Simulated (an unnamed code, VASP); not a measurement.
## CuF2 (CuF2 monolayer) in two plane-wave programs

Aim: how closely do two programs agree when they are given the same cell, functional and k mesh? The cell is taken from a series of runs on this material, whose earlier steps may have relaxed, scaled, displaced or heated it; both programs get it as it stands.

Calculated with the unnamed code; plane waves, with VASP 6.6.1 beside it; LDA, DFT+U.

**1. Starting point**

The cell holds 6 atoms: 2 Cu and 4 F. Cell: a = 5.279 Å, b = 7.466 Å, c = 15.000 Å, α = 90.0°, β = 90.0°, γ = 45.0°. It derives from CuF2. One layer cut from the bulk crystal, unrelaxed. Vacuum lies along c.

**2. The unnamed code: single point, LDA, DFT+U, pair 1**

The unnamed code runs on its default PAW (the set named soft_2) files.

With cell and atoms fixed, the geometry can't cause a difference; cores, projectors, grids and the points listed under the comparison can.

Input file input.yaml:

```yaml
crystal:
  lattice:
    - [3.732798, 3.732798, 0.0]
    - [0.0, 7.465596, 0.0]
    - [0.0, 0.0, 15.0]
  atoms:
    - { symbol: Cu, position: [0.0, 0.0, 0.5], spin: 1.0 }
    - { symbol: Cu, position: [0.0, 0.5, 0.5], spin: -1.0 }
    - { symbol: F, position: [0.5, 0.75, 0.5] }
    - { symbol: F, position: [0.5, 0.25, 0.5] }
    - { symbol: F, position: [0.0, 0.25, 0.5] }
    - { symbol: F, position: [0.0, 0.75, 0.5] }
magnetization:
  spin_polarized: true
kpoints:
  mp_grid: { grid: [9, 9, 1] }
hamiltonian:
  xc: lda
  hubbard:
    sites:
      - { species: Cu, l: d, u_eff: 10.5 }
      - { site: 0, l: d, u_eff: 10.5, starting_ns: [{ spin: up, occupation_matrix: cu1_major }, { spin: down, occupation_matrix: cu1_minor }] }
      - { site: 1, l: d, u_eff: 10.5, starting_ns: [{ spin: up, occupation_matrix: cu1_minor }, { spin: down, occupation_matrix: cu1_major }] }
    projectors: ortho-atomic
    occupation_matrices:
      cu1_major:
        matrix:
          - [0.989, 0.0, 0.0, 0.0, 0.0]
          - [0.0, 0.996, 0.0, 0.0, 0.0]
          - [0.0, 0.0, 0.996, 0.0, 0.0]
          - [0.0, 0.0, 0.0, 0.992, 0.0]
          - [0.0, 0.0, 0.0, 0.0, 0.995]
      cu1_minor:
        matrix:
          - [0.988, 0.0, 0.0, 0.0, 0.0]
          - [0.0, 0.997, 0.0, 0.0, 0.0]
          - [0.0, 0.0, 0.997, 0.0, 0.0]
          - [0.0, 0.0, 0.0, 0.186, 0.0]
          - [0.0, 0.0, 0.0, 0.0, 0.996]
scf:
  occupations: { method: fermi_dirac, width: 0.05 }
output:
  eigenvalues: true
```

Run with:

```bash
dft run input.yaml --threads 4 --pin off --max-ram 8192MiB --backend cpu --events-out ev --progress --plain --runs-dir out
```

Numbers of over 12 decimals in the logs are rounded to 6 here.

The program printed:

```text
Engine: dft, aarch64-unknown-linux-gnu
Pseudopotentials: kind: paw
Pseudopotential: Cu, paw, valence charge 19, recommended cutoff 420 eV (normal), Cu.paw
Pseudopotential: F, paw, valence charge 7, recommended cutoff 420 eV (normal), F.paw
Functional definition: SPW92
  exchange = slater_x
  correlation = pw_c
Crystal: 6 atoms, lattice volume = 418.013 Å³
Basis set: ecut = 420 eV, 8171 PW (Γ)
Bands: 41, of which v1, the nominal top of the filled ones, is band 33 counted from 1 (32 counted from 0)
Symmetry: 16 space group operations
Space group: P4/mmm (ITA 123), of the structure as read, at distance tolerance 7.5e-5 Å
Magnetic group: BNS 123.349 (UNI 1009), of the structure as read, at distance tolerance 7.5e-5 Å
k-points: 15 of 81
Non-local potential: Cu, projectors of the file, l = 0: 3, l = 1: 2, l = 2: 3, l = 3: 1
Non-local potential: F, projectors of the file, l = 0: 2, l = 1: 2, l = 2: 1
PAW form: soft (Blöchl's): semilocal exchange-correlation on the pseudo side does not see the compensation charge
PAW frozen core: Cu, regenerated for the run's functional, and the local potential with it (the file was generated under x = pbe(κ = 0.804, μ = 0.219515), c = pbe(β = 0.066725))
PAW frozen core: F, regenerated for the run's functional, and the local potential with it (the file was generated under x = pbe(κ = 0.804, μ = 0.219515), c = pbe(β = 0.066725))
PAW one-centre angular grid: Cu, 590 points (default); XC on 64 Gauss nodes
PAW one-centre angular grid: F, 110 points (default); XC on 64 Gauss nodes
Initial density: superposition of atomic densities (neutral atoms: chi_scale 0, normalization atom)
Starting moments: Σ|m| = 2 μB on 2 of 6 sites
Starting magnetic order: antiferromagnet; a translation exchanges its spin sublattices: spin-degenerate at every k-point
Initial wavefunctions: pseudopotential atomic-orbital guess
Functional: x = slater, c = lda
SCF iter   1: F=—  HF=-16287.139785 eV  |F-HF|=—  |Δ(HF+E_count)|=         —  Δρ=4.32e-2 (↑4.32e-2 ↓4.32e-2)  dr2=2.37e1  dr2_m=5.28e-1  M=0.000 μB ∫|m|=2.051 μB  β_m=1.00  ethr=3.10e-3  ⟨swp⟩=6.5  Hψ=2564  notcnv=0
preconditioner: auto → Resta (q_TF=auto, 2.006 Å⁻¹)  ε∞=1.7  [insulator: Δε(μ)=5.263 eV  Ē_g=15.084 eV  σ=0.050 eV  W_gap=1.00  n_scr=56 (ndim 8)  ℏωp=12.8 eV  f_vac=0.769  D(μ)=0.00/eV (n_scr^D=0)  ε∞_Penn≈1.7  vacuum switching on, ρ_ref=1.7e-2 e/Å³]
spin=Collinear: Resta preconditioning applied to the charge; magnetization (m = ρ↑ − ρ↓) channel mixes plain (no charge-response kernel on spin).
SCF iter   2: F=—  HF=-16280.592084 eV  |F-HF|=—  |Δ(HF+E_count)|=    6.55e0  Δρ=1.24e-2 (↑1.24e-2 ↓1.24e-2)  dr2=2.13e0  dr2_m=1.32e-2  M=0.000 μB ∫|m|=1.953 μB  β_m=0.30  ethr=3.10e-3  ⟨swp⟩=3.0  Hψ=1419  notcnv=0  defer=39
SCF iter   3: F=—  HF=-16279.862034 eV  |F-HF|=—  |Δ(HF+E_count)|=   7.30e-1  Δρ=8.35e-3 (↑8.35e-3 ↓8.35e-3)  dr2=5.42e-1  dr2_m=1.88e-2  M=0.000 μB ∫|m|=1.907 μB  β_m=0.30  ethr=3.10e-3  ⟨swp⟩=2.0  Hψ=983  notcnv=0  defer=39
SCF iter   4: F=—  HF=-16279.570105 eV  |F-HF|=—  |Δ(HF+E_count)|=   2.92e-1  Δρ=2.62e-3 (↑2.62e-3 ↓2.62e-3)  dr2=1.02e-2  dr2_m=1.85e-2  M=0.000 μB ∫|m|=1.872 μB  β_m=0.30  ethr=8.21e-4  ⟨swp⟩=3.0  Hψ=1155  notcnv=0  defer=39
SCF iter   5: F=—  HF=-16279.608324 eV  |F-HF|=—  |Δ(HF+E_count)|=   3.82e-2  Δρ=1.99e-3 (↑1.99e-3 ↓1.99e-3)  dr2=6.07e-3  dr2_m=1.21e-2  M=0.000 μB ∫|m|=1.860 μB  β_m=0.30  ethr=1.55e-5  ⟨swp⟩=2.0  Hψ=1055  notcnv=0  defer=39
SCF iter   6: F=—  HF=-16279.628812 eV  |F-HF|=—  |Δ(HF+E_count)|=   2.05e-2  Δρ=1.28e-3 (↑1.28e-3 ↓1.28e-3)  dr2=1.67e-3  dr2_m=5.80e-3  M=0.000 μB ∫|m|=1.862 μB  β_m=0.30  ethr=9.19e-6  ⟨swp⟩=2.0  Hψ=891  notcnv=0  defer=39
SCF iter   7: F=—  HF=-16279.638022 eV  |F-HF|=—  |Δ(HF+E_count)|=   9.21e-3  Δρ=1.03e-3 (↑1.03e-3 ↓1.03e-3)  dr2=2.98e-4  dr2_m=3.97e-3  M=0.000 μB ∫|m|=1.855 μB  β_m=0.30  ethr=2.53e-6  ⟨swp⟩=2.0  Hψ=1003  notcnv=0  defer=39
SCF iter   8: F=—  HF=-16279.642977 eV  |F-HF|=—  |Δ(HF+E_count)|=   4.95e-3  Δρ=7.51e-4 (↑7.51e-4 ↓7.51e-4)  dr2=2.41e-5  dr2_m=2.15e-3  M=0.000 μB ∫|m|=1.854 μB  β_m=0.30  ethr=4.52e-7  ⟨swp⟩=2.0  Hψ=1072  notcnv=0  defer=39
Mixer restart at iter 8: flushing history
spin-set hold released at iteration 8 (site moments contracting): the magnetisation degrees of freedom join the quasi-Newton model from the next iteration; the mixer history was flushed
SCF iter   9: F=—  HF=-16279.645687 eV  |F-HF|=—  |Δ(HF+E_count)|=   2.71e-3  Δρ=5.94e-4 (↑5.94e-4 ↓5.94e-4)  dr2=2.55e-5  dr2_m=1.34e-3  M=0.000 μB ∫|m|=1.852 μB  β_m=0.65  ethr=3.65e-8  ⟨swp⟩=2.0  Hψ=1065  notcnv=0  defer=39
SCF iter  10: F=—  HF=-16279.648907 eV  |F-HF|=—  |Δ(HF+E_count)|=   3.22e-3  Δρ=2.24e-4 (↑2.24e-4 ↓2.24e-4)  dr2=4.31e-4  dr2_m=7.24e-6  M=0.000 μB ∫|m|=1.847 μB  β_m=0.56  ethr=3.65e-8  ⟨swp⟩=3.0  Hψ=1395  notcnv=0  defer=39
SCF iter  11: F=—  HF=-16279.648767 eV  |F-HF|=—  |Δ(HF+E_count)|=   1.40e-4  Δρ=1.09e-4 (↑1.09e-4 ↓1.09e-4)  dr2=7.38e-5  dr2_m=2.08e-5  M=0.000 μB ∫|m|=1.844 μB  β_m=0.72  ethr=3.65e-8  ⟨swp⟩=3.1  Hψ=1256  notcnv=0  defer=39
SCF iter  12: F=—  HF=-16279.648788 eV  |F-HF|=—  |Δ(HF+E_count)|=   2.05e-5  Δρ=4.64e-5 (↑4.64e-5 ↓4.64e-5)  dr2=1.69e-5  dr2_m=2.00e-6  M=0.000 μB ∫|m|=1.844 μB  β_m=0.60  ethr=3.65e-8  ⟨swp⟩=2.0  Hψ=1058  notcnv=0  defer=39
SCF iter  13: F=—  HF=-16279.648787 eV  |F-HF|=—  |Δ(HF+E_count)|=   1.22e-6  Δρ=9.90e-6 (↑9.90e-6 ↓9.90e-6)  dr2=6.60e-7  dr2_m=1.07e-7  M=0.000 μB ∫|m|=1.844 μB  β_m=0.55  ethr=2.56e-8  ⟨swp⟩=2.0  Hψ=951  notcnv=0  defer=39
iter 14 did not close the SCF: its close was put off for the exchange–correlation potential of the local minority spin (scf_convergence_deferred on its scf_iter line)
SCF iter  14: F=-16279.648786 eV  HF=-16279.648786 eV  |F-HF|=5.19e-9  |Δ(HF+E_count)|=   2.38e-8  Δρ=8.57e-7 (↑8.57e-7 ↓8.57e-7)  dr2=1.45e-9  dr2_m=2.07e-9  M=0.000 μB ∫|m|=1.844 μB  β_m=0.78  ethr=1.52e-10  ⟨swp⟩=8.9  Hψ=2465  notcnv=0
SCF iter  15: F=-16279.648786 eV  HF=-16279.648786 eV  |F-HF|=3.06e-10  |Δ(HF+E_count)|=   1.04e-8  Δρ=2.05e-7 (↑2.05e-7 ↓2.05e-7)  dr2=3.22e-10  dr2_m=2.28e-11  M=0.000 μB ∫|m|=1.844 μB  ethr=2.20e-12  ⟨swp⟩=1.0  Hψ=1748  notcnv=0
SCF 1 converged in 15 iterations: F = -16279.648786 eV  dr2 = 3.22e-10
  greatest PAW one-centre occupation: 1.000 electrons in one spin orbital (limit 2), on the Cu atom at site 1 (counted from 0), in its partial waves of l = 0
SCF converged after 15 iterations
Magnetization: 0.0000 μB (33.0000 up, 33.0000 down)
Absolute magnetization: 1.8075 μB (∫|ρ↑−ρ↓|, with the PAW one-centre terms)
Spin contamination: 0.9445 ħ² per cell (⟨S²⟩ above its minimum at these occupations)
Per-site moments (μB) at R_I (Å): [(0.782826, 0.769890), (-0.782826, 0.769890), (-2.0721949115589904e-16, 0.769890), (2.0721949115589926e-16, 0.769890), (-2.1019845990561518e-16, 0.769890), (2.968580640890085e-16, 0.769890)]
Free energy (F): -16279.648786 eV
Harris-Foulkes:  -16279.648786 eV  (|F-HF|=3.06e-10)
Internal energy: -16279.648786 eV  (E = F + TS)
E sigma→0 (E₀):  -16279.648786 eV
Fermi energy:    -4.482632 eV
--- Per-component energies (eV) ---
  E_band       = -1990.677706
  E_kinetic    = 1405.232878
  E_local      = -41747.992027  (includes V_loc(G=0)·N_el)
  E_nonlocal   = 1082.210137
  E_hartree    = 19565.499160
  E_xc         = -482.377946
  E_vxc        = -624.772943  (∫ρ·V_xc dr)
  E_hubbard    = 2.378989  (on-site DFT+U / exact-exchange correction)
  E_vhub       = -91.484700  (the Hubbard potential's part of the band-sum identity)
  E_paw        = -3922.744735  (= ΣΔE_a)
  E_vpaw       = -1144.875037  (= ΣTr[D̂ρ^β])
  E_aug_tail   = 0.008149  (compensation charges beyond the density's cutoff)
  E_ewald      = 7816.784281
  E_core_change = 1.352327  (= ΣΔE_core)
  E_smearing   = -0.000000  (= −TS)
  E_closure    = 0.000000  (closes the sum)
  Σ components = -16279.648786   (vs F -16279.648786, Δ=0.00e0)
--- Specified on-site occupations, and those of the state reported ---
  electrons in the specified blocks: 18.2640 specified, 18.3319 found
  site 1 (l=d) ↑: largest change of an orbital's occupation 0.0349; electrons 4.1640 specified, 4.1997 found; spectral distance 0.0349
  site 0 (l=d) ↓: largest change of an orbital's occupation 0.0349; electrons 4.1640 specified, 4.1997 found; spectral distance 0.0349
  site 0 (l=d) ↑: largest change of an orbital's occupation 0.0028; electrons 4.9680 specified, 4.9662 found; spectral distance 0.0030
  site 1 (l=d) ↓: largest change of an orbital's occupation 0.0028; electrons 4.9680 specified, 4.9662 found; spectral distance 0.0030
--- Band table (eV; the first three rows and the last of 30) ---
  k-point 0 ↑: bands = [... 29 lower, -6.8253, -6.8001, -6.8001, -6.0546, -2.0583, -0.8513, 1.2798, 2.0221, ... 4 higher]
  k-point 1 ↑: bands = [... 29 lower, -6.8526, -6.8311, -6.7593, -6.0932, -2.1040, -0.7364, 1.3261, 2.0911, ... 4 higher]
  k-point 2 ↑: bands = [... 29 lower, -6.9848, -6.8484, -6.6630, -6.1957, -2.2197, -0.4130, 1.4624, 2.2974, ... 4 higher]
  k-point 14 ↓: bands = [... 29 lower, -6.8562, -6.8465, -6.7037, -6.6465, -2.8996, 1.7732, 1.9965, 2.4583, ... 4 higher]
Occupation matrices written to <dir>
```

The job ended after 5.7 s (4 threads of Arm Neoverse V2, shared host; peak memory 0.98 GiB).

(Continued in part 2 of 3.)

[Lines on the potential files, build, host, timing and source positions are cut from VASP's logs without a mark.]

[Logs are printed without paths, hosts, clocks, repeated set-up lines and the standing remarks that a program may print on its own settings, such as how far it seeks lower states.]

[Hosts, paths, dates, database ids (printed as entryN), source tags and the programs' standing remarks are cut or masked in the printed files.]

[VASP runs that did not converge can be left out without a line of their own.]
